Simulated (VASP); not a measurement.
# Cs8CaGe7Br24 (a cell with a defect) in VASP: single point with PBEsol

Aim: the single point of Cs8CaGe7Br24 (a cell with a defect) with PBEsol.

Program: VASP 6.6.1. These are calculated values, not measurements. Logs are shortened: lines on timing, memory, paths and dates and some standing lists are left out, and cuts for length are marked.

### 1 The cell of the first run

The cell holds a defect, 40 atoms: a = 11.336 Å, b = 11.336 Å, c = 11.336 Å, α = 88.90°, β = 88.90°, γ = 88.90°.

### 2 Single point, PBEsol

INCAR

```
PREC = Accurate
ENCUT = 520
EDIFF = 1E-6
ISMEAR = 0
SIGMA = 0.01
LREAL = Auto
LASPH = True
NELM = 100
ALGO = Normal
ISIF = 2
LWAVE = False
LCHARG = True
GGA = PS
LELF = True
LVHAR = True
NBANDS = 200
LUSENCCL = False
```

KPOINTS

```
Automatic mesh
0
Gamma
  2 2 2
```

POSCAR

```
Cs8CaGe7Br24
1.0
    0.0000000000     -9.1666660452      6.6699376416
    7.9385656632      4.5833330226      6.6699376416
   -7.9385656632      4.5833330226      6.6699376416
Cs Ca Ge Br
8 1 7 24
Direct
    0.0011720111      0.0011720111      0.0011720111
    0.4986247843      0.0016437573      0.0016437573
    0.0016437573      0.0016437573      0.4986247843
    0.4993661697     -0.0004595035      0.4993661697
    0.0016437573      0.4986247843      0.0016437573
    0.4993661697      0.4993661697     -0.0004595035
   -0.0004595035      0.4993661697      0.4993661697
    0.5001990439      0.5001990439      0.5001990439
    0.2488905328      0.2488905328      0.2488905328
    0.7491214054      0.2396888127      0.2396888127
    0.2396888127      0.2396888127      0.7491214054
    0.7389641560      0.2396254487      0.7389641560
    0.2396888127      0.7491214054      0.2396888127
    0.7389641560      0.7389641560      0.2396254487
    0.2396254487      0.7389641560      0.7389641560
    0.7396502124      0.7396502124      0.7396502124
    0.2535298623     -0.0030871906      0.2535298623
    0.7559716467      0.0153815336      0.2532845461
    0.2532845461      0.0153815336      0.7559716467
    0.7518219516      0.0149084103      0.7518219516
    0.2499570079      0.5032714203      0.2499570079
    0.7515366926      0.5143712674      0.2543034505
    0.2543034505      0.5143712674      0.7515366926
    0.7528121349      0.5148174465      0.7528121349
   -0.0030871906      0.2535298623      0.2535298623
    0.5032714203      0.2499570079      0.2499570079
    0.0153815336      0.2532845461      0.7559716467
    0.5143712674      0.2543034505      0.7515366926
    0.0153815336      0.7559716467      0.2532845461
    0.5143712674      0.7515366926      0.2543034505
    0.0149084103      0.7518219516      0.7518219516
    0.5148174465      0.7528121349      0.7528121349
    0.2535298623      0.2535298623     -0.0030871906
    0.7559716467      0.2532845461      0.0153815336
    0.2499570079      0.2499570079      0.5032714203
    0.7515366926      0.2543034505      0.5143712674
    0.2532845461      0.7559716467      0.0153815336
    0.7518219516      0.7518219516      0.0149084103
    0.2543034505      0.7515366926      0.5143712674
    0.7528121349      0.7528121349      0.5148174465
```

Potentials or basis: VASP PAW PBE potentials, release 64 (Cs_sv, Ca_sv, Ge_d, Br).

Run with:

```
> cat potpaw_PBE.64/Cs_sv/POTCAR potpaw_PBE.64/Ca_sv/POTCAR potpaw_PBE.64/Ge_d/POTCAR potpaw_PBE.64/Br/POTCAR > POTCAR
> mpirun -np 1 vasp_std > vasp.out
```

OUTCAR:

```text
PREC = Accurate
   ENCUT = 520
   EDIFF = 1E-6
   ISMEAR = 0
   LREAL = Auto
   LASPH = True
   NELM = 100
   ISIF = 2
   GGA = PS

 ion  position               nearest neighbor table
   1  0.001  0.001  0.001-
   2  0.499  0.002  0.002-
   3  0.002  0.002  0.499-
   4  0.499  1.000  0.499-
   5  0.002  0.499  0.002-
   6  0.499  0.499  1.000-
   7  1.000  0.499  0.499-
   8  0.500  0.500  0.500-
   9  0.249  0.249  0.249-  25 2.86  17 2.86  33 2.86  26 2.88  21 2.88  35 2.88
  10  0.749  0.240  0.240-  18 2.54  34 2.54  26 2.79  25 2.82
  11  0.240  0.240  0.749-  27 2.54  19 2.54  35 2.79  33 2.82
  12  0.739  0.240  0.739-  28 2.55  36 2.55  20 2.55
  13  0.240  0.749  0.240-  29 2.54  37 2.54  21 2.79  17 2.82
  14  0.739  0.739  0.240-  30 2.55  22 2.55  38 2.55
  15  0.240  0.739  0.739-  23 2.55  39 2.55  31 2.55
  16  0.740  0.740  0.740-  32 2.55  24 2.55  40 2.55
  17  0.254  0.997  0.254-  13 2.82   9 2.86
  18  0.756  0.015  0.253-  10 2.54
  19  0.253  0.015  0.756-  11 2.54
  20  0.752  0.015  0.752-  12 2.55
  21  0.250  0.503  0.250-  13 2.79   9 2.88
  22  0.752  0.514  0.254-  14 2.55
  23  0.254  0.514  0.752-  15 2.55
  24  0.753  0.515  0.753-  16 2.55
  25  0.997  0.254  0.254-  10 2.82   9 2.86
  26  0.503  0.250  0.250-  10 2.79   9 2.88
  27  0.015  0.253  0.756-  11 2.54
  28  0.514  0.254  0.752-  12 2.55
  29  0.015  0.756  0.253-  13 2.54
  30  0.514  0.752  0.254-  14 2.55
  31  0.015  0.752  0.752-  15 2.55
  32  0.515  0.753  0.753-  16 2.55
  33  0.254  0.254  0.997-  11 2.82   9 2.86
  34  0.756  0.253  0.015-  10 2.54
  35  0.250  0.250  0.503-  11 2.79   9 2.88
  36  0.752  0.254  0.514-  12 2.55
  37  0.253  0.756  0.015-  13 2.54
  38  0.752  0.752  0.015-  14 2.55
  39  0.254  0.752  0.514-  15 2.55
  40  0.753  0.753  0.515-  16 2.55

  LATTYP: Found a trigonal (rhomboedric) cell.
 ALAT       =    11.3364824583
 COS(alpha) =     0.0192519853

  Lattice vectors:

 A1 = (   0.0000000000,  -9.1666660452,   6.6699376416)
 A2 = (   7.9385656632,   4.5833330226,   6.6699376416)
 A3 = (  -7.9385656632,   4.5833330226,   6.6699376416)

Analysis of symmetry for initial positions (statically):
=====================================================================
 Subroutine PRICEL returns:
 Original cell was already a primitive cell.

 Routine SETGRP: Setting up the symmetry group for a
 trigonal (rhombohedral) supercell.

 Subroutine GETGRP returns: Found  6 space group operations
 (whereof  6 operations were pure point group operations)
 out of a pool of 12 trial point group operations.

The static configuration has the point symmetry C_3v.

Analysis of symmetry for dynamics (positions and initial velocities):
=====================================================================
 Subroutine PRICEL returns:
 Original cell was already a primitive cell.

 Routine SETGRP: Setting up the symmetry group for a
 trigonal (rhombohedral) supercell.

 Subroutine GETGRP returns: Found  6 space group operations
 (whereof  6 operations were pure point group operations)
 out of a pool of 12 trial point group operations.

The dynamic configuration has the point symmetry C_3v.

 Subroutine INISYM returns: Found  6 space group operations
 (whereof  6 operations are pure point group operations),
 and found     1 'primitive' translations

----------------------------------------------------------------------------------------

                                     Primitive cell

  volume of cell :    1456.1177

  direct lattice vectors                    reciprocal lattice vectors
     0.000000000 -9.166666045  6.669937642     0.000000000 -0.072727278  0.049975480
     7.938565663  4.583333023  6.669937642     0.062983670  0.036363639  0.049975480
    -7.938565663  4.583333023  6.669937642    -0.062983670  0.036363639  0.049975480

  length of vectors
    11.336482458 11.336482458 11.336482458     0.088242878  0.088242878  0.088242878

  position of ions in fractional coordinates (direct lattice)
     0.001172011  0.001172011  0.001172011
     0.498624784  0.001643757  0.001643757
     0.001643757  0.001643757  0.498624784
     0.499366170  0.999540497  0.499366170
     0.001643757  0.498624784  0.001643757
     0.499366170  0.499366170  0.999540497
[... 32 lines left out ...]
     0.254303450  0.751536693  0.514371267
     0.752812135  0.752812135  0.514817446

  ion indices of the primitive-cell ions
   primitive index   ion index
                 1           1
                 2           2
                 3           3
                 4           4
                 5           5
                 6           6
[... 32 lines left out ...]
                39          39
                40          40

----------------------------------------------------------------------------------------

 KPOINTS: Automatic mesh

Automatic generation of k-mesh.
 Grid dimensions read from file:
 generate k-points for:    2    2    2

 Generating k-lattice:

  Cartesian coordinates                     Fractional coordinates (reciprocal lattice)
     0.000000000 -0.036363639  0.024987740     0.500000000  0.000000000  0.000000000
     0.031491835  0.018181819  0.024987740     0.000000000  0.500000000  0.000000000
    -0.031491835  0.018181819  0.024987740     0.000000000  0.000000000  0.500000000

  Length of vectors
     0.044121439  0.044121439  0.044121439

  Shift w.r.t. Gamma in fractional coordinates (k-lattice)
     0.000000000  0.000000000  0.000000000

 Subroutine IBZKPT returns following result:
 ===========================================

 Found      4 irreducible k-points:

 Following reciprocal coordinates:
            Coordinates               Weight
  0.000000  0.000000  0.000000      1.000000
  0.500000  0.000000  0.000000      3.000000
  0.500000  0.500000  0.000000      3.000000
  0.500000  0.500000  0.500000      1.000000
   k-points           NKPTS =      4   k-points in BZ     NKDIM =      4   number of bands    NBANDS=    200
   number of dos      NEDOS =    301   number of ions     NIONS =     40
   total plane-waves  NPLWV = 592704
   dimension x,y,z NGX =    84 NGY =   84 NGZ =   84
   dimension x,y,z NGXF=   168 NGYF=  168 NGZF=  168
   ions per type =               8   1   7  24
   NGX,Y,Z   is equivalent  to a cutoff of  12.32, 12.32, 12.32 a.u.
   NGXF,Y,Z  is equivalent  to a cutoff of  24.64, 24.64, 24.64 a.u.
 SYSTEM =  unknown system
   PREC   = accura    normal or accurate (medium, high low for compatibility)
   ISTART =      0    job   : 0-new  1-cont  2-samecut
   ICHARG =      2    charge: 1-file 2-atom 10-const
   ISPIN  =      1    spin polarized calculation?
   LNONCOLLINEAR =      F non collinear calculations
   LSORBIT =      F    spin-orbit coupling
   LASPH  =      T    aspherical Exc in radial PAW
   ENCUT  =  520.0 eV  38.22 Ry    6.18 a.u.  21.08 21.08 21.08*2*pi/ulx,y,z
   NELM   =    100;   NELMIN=  2; NELMDL= -5     # of ELM steps
   EDIFF  = 0.1E-05   stopping-criterion for ELM
   LREAL  =      T    real-space projection
   EDIFFG = 0.1E-04   stopping-criterion for IOM
   NSW    =      0    number of steps for IOM
   IBRION =     -1    ionic relax: 0-MD 1-quasi-New 2-CG
   NFREE  =      0    steps in history (QN), initial steepest desc. (CG)
   ISIF   =      2    stress and relaxation
   ISYM   =      2    0-nonsym 1-usesym 2-fastsym
   POTIM  = 0.5000    time-step for ionic-motion
   TEBEG  =    0.0;   TEEND  =   0.0 temperature during run
   PSTRESS=    0.0 pullay stress
   NELECT =     348.0000    total number of electrons
   NUPDOWN=      -1.0000    fix difference up-down
   EMIN   =  10.00;   EMAX   =-10.00  energy-range for DOS
   EFERMI =   0.00;   METHOD = LEGACY
   ISMEAR =     0;   SIGMA  =   0.01  broadening in eV -4-tet -1-fermi 0-gaus
   EFERMI_NEDOS =   21; number of points for ismear=-14 and -15
   IALGO  =     38    algorithm
   IMIX   =      4    mixing-type and parameters
     AMIX     =   0.40;   BMIX     =  1.00
     AMIX_MAG =   1.60;   BMIX_MAG =  1.00
  volume/ion in A,a.u.               =      36.40       245.66
  Fermi-wavevector in a.u.,A,eV,Ry     =   1.015942  1.919853 14.043103  1.032139
  Thomas-Fermi vector in A             =   2.149257
   LORBIT       =      0    0 simple, 1 ext, 2 COOP (PROOUT), +10 PAW based schemes
   GGA     = PS    functional components
   LHFCALC =     F    Hartree Fock is set to
   AEXX    =    0.0000 exact exchange contribution
   IVDW    =     0    specifies the selected vdW correction
   LEPSILON=     F    determine dielectric tensor
   LRPA    =     F    only Hartree local field effects (RPA)
 non-spin polarized calculation
 Gauss-broadening in eV      SIGMA  =   0.01
  energy-cutoff  :      520.00
  volume of cell :     1456.12
 maximum number of plane-waves:     39241
   NGX = 43   NGY = 43   NGZ = 43

 number of electron     347.9999993 magnetization

 Free energy of the ion-electron system (eV)
  ---------------------------------------------------
  ext. energy  EPLUGINS =         0.00000000
  ---------------------------------------------------
  free energy    TOTEN  =      -137.07793481 eV

  energy without entropy =     -137.07793481  energy(sigma->0) =     -137.07793481

 E-fermi :   1.1312     XC(G=0):  -8.0807

 val. band max:        1.0509995512   @ k =   0.0000   0.0000   0.0000
 cond. band min:       2.4829867550   @ k =   0.0000   0.0000   0.0000
 fundamental gap:      1.4319872038
 Fermi energy:         1.1312400271

 k-point     1 :       0.0000    0.0000    0.0000
  band No.  band energies     occupation
      1     -39.3047      2.00000
      2     -23.6886      2.00000
      3     -23.6886      2.00000
      4     -23.6886      2.00000
      5     -23.6727      2.00000
      6     -23.6727      2.00000
[... 178 lines left out ...]
    185       4.1058      0.00000
    186       4.1058      0.00000

 k-point     2 :       0.5000    0.0000    0.0000
  band No.  band energies     occupation
      1     -39.3047      2.00000
      2     -23.6886      2.00000
      3     -23.6886      2.00000
      4     -23.6886      2.00000
      5     -23.6727      2.00000
      6     -23.6727      2.00000
[... 178 lines left out ...]
    185       4.3682      0.00000
    186       4.5457      0.00000

 k-point     3 :       0.5000    0.5000    0.0000
  band No.  band energies     occupation
      1     -39.3047      2.00000
      2     -23.6886      2.00000
      3     -23.6886      2.00000
      4     -23.6886      2.00000
      5     -23.6727      2.00000
      6     -23.6727      2.00000
[... 178 lines left out ...]
    185       4.4373      0.00000
    186       4.4621      0.00000

 k-point     4 :       0.5000    0.5000    0.5000
  band No.  band energies     occupation
      1     -39.3047      2.00000
      2     -23.6886      2.00000
      3     -23.6886      2.00000
      4     -23.6886      2.00000
      5     -23.6727      2.00000
      6     -23.6727      2.00000
[... 178 lines left out ...]
    185       4.4433      0.00000
    186       4.4574      0.00000
 [bands above 186 left out]

------------------------ aborting loop because EDIFF is reached ----------------------------------------

  FORCE on cell =-STRESS in cart. coord.  units (eV):
  Direction    XX          YY          ZZ          XY          YZ          ZX
  --------------------------------------------------------------------------------------
  -------------------------------------------------------------------------------------
  Total       -5.8144715     -5.8144715     -6.4702492      0.0000000     -0.0000000      0.0000000
  in kB       -6.3977071     -6.3977071     -7.1192642      0.0000000     -0.0000000      0.0000000
  external PRESSURE =      -6.6382261 kB  Pullay stress =       0.0000000 kB

 VOLUME and BASIS-vectors are now :
 -----------------------------------------------------------------------------
  energy-cutoff  :      520.00
  volume of cell :     1456.12
      direct lattice vectors                 reciprocal lattice vectors
     0.000000000 -9.166666045  6.669937642     0.000000000 -0.072727278  0.049975480
     7.938565663  4.583333023  6.669937642     0.062983670  0.036363639  0.049975480
    -7.938565663  4.583333023  6.669937642    -0.062983670  0.036363639  0.049975480

 POSITION                                       TOTAL-FORCE (eV/Angst)
 -----------------------------------------------------------------------------------
      0.00000      0.00000      0.02345         0.000000      0.000000      0.010017
      0.00000     -4.55566      3.34772         0.000000     -0.001288     -0.000989
     -3.94532      2.27783      3.34772        -0.001116      0.000644     -0.000989
      3.97067      2.29247     13.32836         0.000123      0.000071      0.001573
      3.94532      2.27783      3.34772         0.001116      0.000644     -0.000989
     -3.97067      2.29247     13.32836        -0.000123      0.000071      0.001573
[... 32 lines left out ...]
      1.88275      3.47096     10.13972        -0.000986      0.005908     -0.001249
      1.88934     -1.09081     13.47622         0.011212     -0.006473     -0.017248
 -----------------------------------------------------------------------------------
    total drift:                               -0.000031      0.000018      0.028274

  FREE ENERGIE OF THE ION-ELECTRON SYSTEM (eV)
  ---------------------------------------------------
  free  energy   TOTEN  =      -137.0779348066 eV

  energy  without entropy=     -137.0779348066  energy(sigma->0) =     -137.07793481
```

Run time: 3.4 min. Hardware: 1 × NVIDIA H100 80GB with 1 thread of AMD EPYC 7R13 (Zen 3), shared host; peak memory 2.3 GiB.

Results:

| Property | Result |
| --- | --- |
| Free energy | -137.0779 eV |
| Pressure | -0.7 GPa |
| Largest force | 0.022 eV/Å |
| Band gap on the k mesh | 1.43 eV |

Forces in eV/Å, atoms in the order of the input:
```
Cs   0.000  0.000  0.010
Cs   0.000 -0.001 -0.001
Cs  -0.001  0.001 -0.001
Cs   0.000  0.000  0.002
Cs   0.001  0.001 -0.001
Cs   0.000  0.000  0.002
Cs   0.000  0.000  0.002
Cs   0.000  0.000 -0.005
Ca   0.000  0.000  0.012
Ge   0.000  0.013  0.018
Ge   0.012 -0.007  0.018
Ge   0.000  0.000  0.018
Ge  -0.012 -0.007  0.018
Ge   0.000  0.000  0.018
Ge   0.000  0.000  0.018
Ge   0.000  0.000  0.006
Br  -0.010 -0.006  0.001
Br  -0.013 -0.014 -0.009
Br  -0.019 -0.005 -0.009
Br  -0.010 -0.006  0.005
Br  -0.010 -0.006 -0.012
Br   0.006 -0.002 -0.001
Br   0.001  0.006 -0.001
Br  -0.011 -0.006 -0.017
Br   0.000  0.011  0.001
Br   0.000  0.011 -0.012
Br  -0.005  0.018 -0.009
Br  -0.005 -0.004 -0.001
Br   0.005  0.018 -0.009
Br   0.005 -0.004 -0.001
Br   0.000  0.012  0.005
Br   0.000  0.013 -0.017
Br   0.010 -0.006  0.001
Br   0.013 -0.014 -0.009
Br   0.010 -0.006 -0.012
Br  -0.006 -0.002 -0.001
Br   0.019 -0.005 -0.009
Br   0.010 -0.006  0.005
Br  -0.001  0.006 -0.001
Br   0.011 -0.006 -0.017
```

Levels at points of the mesh, in eV from the valence-band top:
```csv
k point,band 172,band 173,band 174,band 175,band 176,band 177
"(0.00, 0.00, 0.00)",-0.63,-0.63,0.00,1.43,1.59,1.59
"(0.50, 0.00, 0.00)",-1.05,-0.71,-0.36,1.61,1.75,1.80
"(0.50, 0.50, 0.00)",-0.96,-0.90,-0.88,1.88,1.88,1.91
"(0.50, 0.50, 0.50)",-1.37,-1.35,-1.35,2.11,2.70,2.70
```

Caveat: the PAW data sets were made with another functional, which shifts forces and pressure a little; spin-orbit coupling is left out, which moves the levels of the heavy elements.
